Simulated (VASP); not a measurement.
# YSb (Fm-3m) in VASP: single point with PBEsol

Aim: the single point of YSb with PBEsol.

All numbers are computed with VASP 6.6.1; they aren't measurements. Logs are shortened: lines on timing, memory, paths and dates and some standing lists are left out, and cuts for length are marked.

## 1. The cell of the first run

Symmetry: Fm-3m, No. 225, cubic system. Conventional cell: a = 6.190 Å, b = 6.190 Å, c = 6.190 Å, α = 90.00°, β = 90.00°, γ = 90.00°. Within 4.1 Å of Y (site symmetry m-3m) lie 6 Sb at 3.10 Å. Within 4.1 Å of Sb (site symmetry m-3m) lie 6 Y at 3.10 Å.

## 2. Single point, PBEsol

INCAR reads:

```
PREC = Accurate
ENCUT = 500
EDIFF = 1E-6
ISMEAR = 0
SIGMA = 0.1
LREAL = False
LASPH = True
NELM = 120
ALGO = Normal
ISIF = 2
LWAVE = False
LCHARG = False
GGA = PS
NBANDS = 15
GGA_COMPAT = False
```

KPOINTS reads:

```
regular mesh
0
Gamma
  11 11 11
```

POSCAR reads:

```
YSb
1.0
    0.0000000000      3.0950000000      3.0950000000
    3.0950000000      0.0000000000      3.0950000000
    3.0950000000      3.0950000000      0.0000000000
Y Sb
1 1
Direct
    0.5000000000      0.5000000000      0.5000000000
    0.0000000000      0.0000000000      0.0000000000
```

Potentials or basis: VASP PAW PBE potentials, release 64 (Y_sv, Sb).

Command:

```bash
$ cat potpaw_PBE.64/Y_sv/POTCAR potpaw_PBE.64/Sb/POTCAR > POTCAR
$ mpirun -np 1 vasp_std > vasp.out
```

OUTCAR:

```text
PREC = Accurate
   ENCUT = 500
   EDIFF = 1E-6
   ISMEAR = 0
   LREAL = False
   LASPH = True
   NELM = 120
   ISIF = 2
   GGA = PS

 ion  position               nearest neighbor table
   1  0.500  0.500  0.500-   2 3.10   2 3.10   2 3.10   2 3.10   2 3.10   2 3.10
   2  0.000  0.000  0.000-   1 3.10   1 3.10   1 3.10   1 3.10   1 3.10   1 3.10

  LATTYP: Found a face centered cubic cell.
 ALAT       =     6.1900000000

  Lattice vectors:

 A1 = (   0.0000000000,   3.0950000000,   3.0950000000)
 A2 = (   3.0950000000,   0.0000000000,   3.0950000000)
 A3 = (   3.0950000000,   3.0950000000,   0.0000000000)

Analysis of symmetry for initial positions (statically):
=====================================================================
 Subroutine PRICEL returns:
 Original cell was already a primitive cell.

 Routine SETGRP: Setting up the symmetry group for a
 face centered cubic supercell.

 Subroutine GETGRP returns: Found 48 space group operations
 (whereof 48 operations were pure point group operations)
 out of a pool of 48 trial point group operations.

The static configuration has the point symmetry O_h .

Analysis of symmetry for dynamics (positions and initial velocities):
=====================================================================
 Subroutine PRICEL returns:
 Original cell was already a primitive cell.

 Routine SETGRP: Setting up the symmetry group for a
 face centered cubic supercell.

 Subroutine GETGRP returns: Found 48 space group operations
 (whereof 48 operations were pure point group operations)
 out of a pool of 48 trial point group operations.

The dynamic configuration has the point symmetry O_h .

 Subroutine INISYM returns: Found 48 space group operations
 (whereof 48 operations are pure point group operations),
 and found     1 'primitive' translations

----------------------------------------------------------------------------------------

                                     Primitive cell

  volume of cell :      59.2942

  direct lattice vectors                    reciprocal lattice vectors
     0.000000000  3.095000000  3.095000000    -0.161550889  0.161550889  0.161550889
     3.095000000  0.000000000  3.095000000     0.161550889 -0.161550889  0.161550889
     3.095000000  3.095000000  0.000000000     0.161550889  0.161550889 -0.161550889

  length of vectors
     4.376990976  4.376990976  4.376990976     0.279814347  0.279814347  0.279814347

  position of ions in fractional coordinates (direct lattice)
     0.500000000  0.500000000  0.500000000
     0.000000000  0.000000000  0.000000000

  ion indices of the primitive-cell ions
   primitive index   ion index
                 1           1
                 2           2

----------------------------------------------------------------------------------------

 KPOINTS: regular mesh

Automatic generation of k-mesh.
 Grid dimensions read from file:
 generate k-points for:   11   11   11

 Generating k-lattice:

  Cartesian coordinates                     Fractional coordinates (reciprocal lattice)
    -0.014686444  0.014686444  0.014686444     0.090909091  0.000000000  0.000000000
     0.014686444 -0.014686444  0.014686444     0.000000000  0.090909091  0.000000000
     0.014686444  0.014686444 -0.014686444     0.000000000  0.000000000  0.090909091

  Length of vectors
     0.025437668  0.025437668  0.025437668

  Shift w.r.t. Gamma in fractional coordinates (k-lattice)
     0.000000000  0.000000000  0.000000000

 Subroutine IBZKPT returns following result:
 ===========================================

 Found     56 irreducible k-points:

 Following reciprocal coordinates:
            Coordinates               Weight
  0.000000  0.000000  0.000000      1.000000
  0.090909  0.000000  0.000000      8.000000
  0.181818  0.000000  0.000000      8.000000
  0.272727  0.000000  0.000000      8.000000
  0.363636  0.000000  0.000000      8.000000
  0.454545  0.000000  0.000000      8.000000
[... 16 lines left out ...]
 -0.272727  0.181818  0.000000     24.000000
 -0.181818  0.181818  0.000000     12.000000
 [... further k-points ...]
   k-points           NKPTS =     56   k-points in BZ     NKDIM =     56   number of bands    NBANDS=     15
   number of dos      NEDOS =    301   number of ions     NIONS =      2
   total plane-waves  NPLWV =  32768
   dimension x,y,z NGX =    32 NGY =   32 NGZ =   32
   dimension x,y,z NGXF=    64 NGYF=   64 NGZF=   64
   ions per type =               1   1
   NGX,Y,Z   is equivalent  to a cutoff of  12.15, 12.15, 12.15 a.u.
   NGXF,Y,Z  is equivalent  to a cutoff of  24.31, 24.31, 24.31 a.u.
 SYSTEM =  unknown system
   PREC   = accura    normal or accurate (medium, high low for compatibility)
   ISTART =      0    job   : 0-new  1-cont  2-samecut
   ICHARG =      2    charge: 1-file 2-atom 10-const
   ISPIN  =      1    spin polarized calculation?
   LNONCOLLINEAR =      F non collinear calculations
   LSORBIT =      F    spin-orbit coupling
   LASPH  =      T    aspherical Exc in radial PAW
   ENCUT  =  500.0 eV  36.75 Ry    6.06 a.u.   7.98  7.98  7.98*2*pi/ulx,y,z
   NELM   =    120;   NELMIN=  2; NELMDL= -5     # of ELM steps
   EDIFF  = 0.1E-05   stopping-criterion for ELM
   LREAL  =      F    real-space projection
   EDIFFG = 0.1E-04   stopping-criterion for IOM
   NSW    =      0    number of steps for IOM
   IBRION =     -1    ionic relax: 0-MD 1-quasi-New 2-CG
   NFREE  =      0    steps in history (QN), initial steepest desc. (CG)
   ISIF   =      2    stress and relaxation
   ISYM   =      2    0-nonsym 1-usesym 2-fastsym
   POTIM  = 0.5000    time-step for ionic-motion
   TEBEG  =    0.0;   TEEND  =   0.0 temperature during run
   PSTRESS=    0.0 pullay stress
   NELECT =      16.0000    total number of electrons
   NUPDOWN=      -1.0000    fix difference up-down
   EMIN   =  10.00;   EMAX   =-10.00  energy-range for DOS
   EFERMI =   0.00;   METHOD = LEGACY
   ISMEAR =     0;   SIGMA  =   0.10  broadening in eV -4-tet -1-fermi 0-gaus
   EFERMI_NEDOS =   21; number of points for ismear=-14 and -15
   IALGO  =     38    algorithm
   IMIX   =      4    mixing-type and parameters
     AMIX     =   0.40;   BMIX     =  1.00
     AMIX_MAG =   1.60;   BMIX_MAG =  1.00
  volume/ion in A,a.u.               =      29.65       200.07
  Fermi-wavevector in a.u.,A,eV,Ry     =   1.057899  1.999139 15.226962  1.119150
  Thomas-Fermi vector in A             =   2.193189
   LORBIT       =      0    0 simple, 1 ext, 2 COOP (PROOUT), +10 PAW based schemes
   GGA     = PS    functional components
   LHFCALC =     F    Hartree Fock is set to
   AEXX    =    0.0000 exact exchange contribution
   IVDW    =     0    specifies the selected vdW correction
   LEPSILON=     F    determine dielectric tensor
   LRPA    =     F    only Hartree local field effects (RPA)
 non-spin polarized calculation
 Gauss-broadening in eV      SIGMA  =   0.10
  energy-cutoff  :      500.00
  volume of cell :       59.29
 maximum number of plane-waves:      1520
   NGX = 15   NGY = 15   NGZ = 15

 number of electron      15.9999999 magnetization

 Free energy of the ion-electron system (eV)
  ---------------------------------------------------
  ext. energy  EPLUGINS =         0.00000000
  ---------------------------------------------------
  free energy    TOTEN  =       -13.76612786 eV

  energy without entropy =      -13.76416847  energy(sigma->0) =      -13.76514817

 E-fermi :   5.0428     XC(G=0):  -9.7918

 val. band max:        5.0152220617   @ k =  -0.4545   0.4545   0.0000
 cond. band min:       5.0479549263   @ k =   0.2727   0.2727   0.0000
 fundamental gap:      0.0327328646
 Fermi energy:         5.0428039251

 k-point     1 :       0.0000    0.0000    0.0000
  band No.  band energies     occupation
      1     -37.8008      2.00000
      2     -17.7820      2.00000
      3     -17.7820      2.00000
      4     -17.7820      2.00000
      5      -4.8651      2.00000
      6       5.7388      0.00000
      7       5.7388      0.00000
      8       5.7388      0.00000
      9       6.0639      0.00000
     10       6.0639      0.00000
     11       6.0639      0.00000
     12       6.6844      0.00000
     13       6.6844      0.00000
     14       8.8463      0.00000
     15      11.4788      0.00000

 k-point     2 :       0.0909    0.0000    0.0000
  band No.  band energies     occupation
      1     -37.8004      2.00000
      2     -17.7903      2.00000
      3     -17.7824      2.00000
      4     -17.7824      2.00000
      5      -4.7780      2.00000
      6       4.8064      1.99917
      7       5.1321      0.20679
      8       5.1321      0.20679
      9       6.2327      0.00000
     10       6.2327      0.00000
     11       6.4557      0.00000
     12       7.3491      0.00000
     13       7.3491      0.00000
     14       9.4260      0.00000
     15      11.7370      0.00000

 k-point     3 :       0.1818    0.0000    0.0000
  band No.  band energies     occupation
      1     -37.7994      2.00000
      2     -17.8123      2.00000
      3     -17.7834      2.00000
      4     -17.7834      2.00000
      5      -4.5287      2.00000
      6       3.5566      2.00000
      7       4.4076      2.00000
      8       4.4076      2.00000
      9       6.5109      0.00000
     10       6.5109      0.00000
     11       6.6437      0.00000
     12       8.4531      0.00000
     13       8.4531      0.00000
     14      10.5160      0.00000
     15      12.2495      0.00000

 k-point     4 :       0.2727    0.0000    0.0000
  band No.  band energies     occupation
      1     -37.7980      2.00000
      2     -17.8409      2.00000
      3     -17.7847      2.00000
      4     -17.7847      2.00000
      5      -4.1562      2.00000
      6       2.3830      2.00000
      7       3.8325      2.00000
      8       3.8325      2.00000
      9       6.8522      0.00000
     10       6.9271      0.00000
     11       6.9271      0.00000
     12       9.6168      0.00000
     13       9.6168      0.00000
     14      10.6366      0.00000
     15      12.9190      0.00000
[... 307 lines left out ...]
 k-point    22 :      -0.3636    0.1818    0.0000
  band No.  band energies     occupation
      1     -37.7954      2.00000
      2     -17.8671      2.00000
      3     -17.8100      2.00000
      4     -17.7890      2.00000
      5      -3.4967      2.00000
      6       1.2970      2.00000
      7       2.9938      2.00000
      8       3.3066      2.00000
      9       7.5102      0.00000
     10       7.6378      0.00000
     11       7.7061      0.00000
     12       9.2631      0.00000
     13       9.7153      0.00000
     14      10.9600      0.00000
     15      12.6623      0.00000

 k-point    23 :      -0.2727    0.1818    0.0000
  band No.  band energies     occupation
      1     -37.7963      2.00000
      2     -17.8532      2.00000
      3     -17.8093      2.00000
      4     -17.7848      2.00000
      5      -3.7502      2.00000
      6       1.7223      2.00000
      7       3.2482      2.00000
      8       3.4098      2.00000
      9       7.0484      0.00000
     10       7.5054      0.00000
     11       7.9960      0.00000
     12       8.5434      0.00000
     13       9.8990      0.00000
     14      11.6932      0.00000
     15      12.5081      0.00000

 k-point    24 :      -0.1818    0.1818    0.0000
  band No.  band energies     occupation
      1     -37.7975      2.00000
      2     -17.8364      2.00000
      3     -17.8026      2.00000
      4     -17.7819      2.00000
      5      -4.0731      2.00000
      6       2.3423      2.00000
      7       3.6592      2.00000
      8       3.6619      2.00000
      9       6.6813      0.00000
     10       7.4164      0.00000
     11       7.7160      0.00000
     12       7.8477      0.00000
     13      10.6003      0.00000
     14      10.7348      0.00000
     15      12.5640      0.00000

 [... further k-points ...]

------------------------ aborting loop because EDIFF is reached ----------------------------------------

  FORCE on cell =-STRESS in cart. coord.  units (eV):
  Direction    XX          YY          ZZ          XY          YZ          ZX
  --------------------------------------------------------------------------------------
  -------------------------------------------------------------------------------------
  Total       -0.7860916     -0.7860916     -0.7860916      0.0000000      0.0000000      0.0000000
  in kB      -21.2408436    -21.2408436    -21.2408436      0.0000000      0.0000000      0.0000000
  external PRESSURE =     -21.2408436 kB  Pullay stress =       0.0000000 kB

 VOLUME and BASIS-vectors are now :
 -----------------------------------------------------------------------------
  energy-cutoff  :      500.00
  volume of cell :       59.29
      direct lattice vectors                 reciprocal lattice vectors
     0.000000000  3.095000000  3.095000000    -0.161550889  0.161550889  0.161550889
     3.095000000  0.000000000  3.095000000     0.161550889 -0.161550889  0.161550889
     3.095000000  3.095000000  0.000000000     0.161550889  0.161550889 -0.161550889

 POSITION                                       TOTAL-FORCE (eV/Angst)
 -----------------------------------------------------------------------------------
      3.09500      3.09500      3.09500        -0.000000     -0.000000      0.000000
      0.00000      0.00000      0.00000         0.000000      0.000000     -0.000000
 -----------------------------------------------------------------------------------
    total drift:                               -0.000000     -0.000000      0.000000

  FREE ENERGIE OF THE ION-ELECTRON SYSTEM (eV)
  ---------------------------------------------------
  free  energy   TOTEN  =       -13.7661278636 eV

  energy  without entropy=      -13.7641684678  energy(sigma->0) =      -13.76514817
```

Run time: 52 s. Hardware: 1 thread of Intel Xeon 8481C, shared host; peak memory 0.22 GiB.

Results:

```yaml
Free_energy: -13.7661 eV
Pressure: -2.1 GPa
Band_gap_on_the_k_mesh: zero (bands 8 and 9 overlap by 1.20 eV)
```

Caveat: the PAW data sets were made with another functional, which shifts forces and pressure a little; spin-orbit coupling is left out, which moves the levels of the heavy elements.

The gap in the log of VASP goes by the Fermi energy; the results here count the filled bands.